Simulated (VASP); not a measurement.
TlF (strained database structure): one PBE single-point calculation in two programs

```
Tl F
1.0
     5.80357    0.00000    0.00000
     0.00000    2.43917    2.57595
     0.00000   -2.43917    2.57595
Tl F
2 2
Direct
  0.22258 0.45900 0.95900
  0.77742 0.95900 0.45900
  0.63578 0.45900 0.95900
  0.36422 0.95900 0.45900
```

The two codes use different PAW datasets and cutoffs. VASP's cell holds 40 valence electrons and the unnamed code's 40. The unnamed code's stress includes a Pulay correction; VASP's doesn't.

Cutoffs: 520 eV in VASP, 420 eV in the unnamed code. k meshes: 4×8×8 and 4×8×8.

```
                                VASP    unnamed
gap between bands v and c    2.41 eV    2.41 eV
         least direct gap    2.67 eV    2.67 eV
                 pressure    8.4 GPa    8.5 GPa
            largest force  0.23 eV/Å  0.22 eV/Å
```

Band v is the last that the valence electrons fill when counted band by band, and c is the next. Levels in eV from the top of v, the unnamed code:

| point | v−1 | v | c | c+1 |
| --- | --- | --- | --- | --- |
| Γ | -2.57 | -0.14 | 3.82 | 8.28 |
| X | -0.80 | -0.80 | 3.96 | 3.96 |
| M | -1.44 | -0.89 | 3.32 | 3.88 |
| Z | -2.37 | -1.57 | 4.86 | 7.98 |
| R | -0.76 | -0.76 | 2.94 | 2.94 |
| A | -0.50 | -0.47 | 3.01 | 3.60 |

VASP:

```
point    v−1      v     c   c+1
    Γ  -2.55  -0.13  3.82  8.29
    X  -0.79  -0.79  3.96  3.96
    M  -1.44  -0.89  3.33  3.89
    Z  -2.37  -1.56  4.85  7.98
    R  -0.75  -0.75  2.94  2.94
    A  -0.51  -0.47  3.01  3.61
```

Forces (eV/Å), VASP:

```csv
atom,Fx,Fy,Fz
Tl,-0.233,0.000,0.000
Tl,0.233,0.000,0.000
F,0.130,0.000,0.000
F,-0.130,0.000,0.000
```

unnamed code:

| atom | Fx | Fy | Fz |
| --- | --- | --- | --- |
| Tl | -0.216 | 0.000 | 0.000 |
| Tl | 0.216 | 0.000 | 0.000 |
| F | 0.119 | 0.000 | 0.000 |
| F | -0.119 | 0.000 | 0.000 |

The PBE single point behind this (4 atoms in its input) took 86 s (wall time) on one MPI rank of Intel Xeon Platinum 8488C. The command was `mpirun -np 1 vasp_std`. The host was shared with other jobs, which can slow a run.
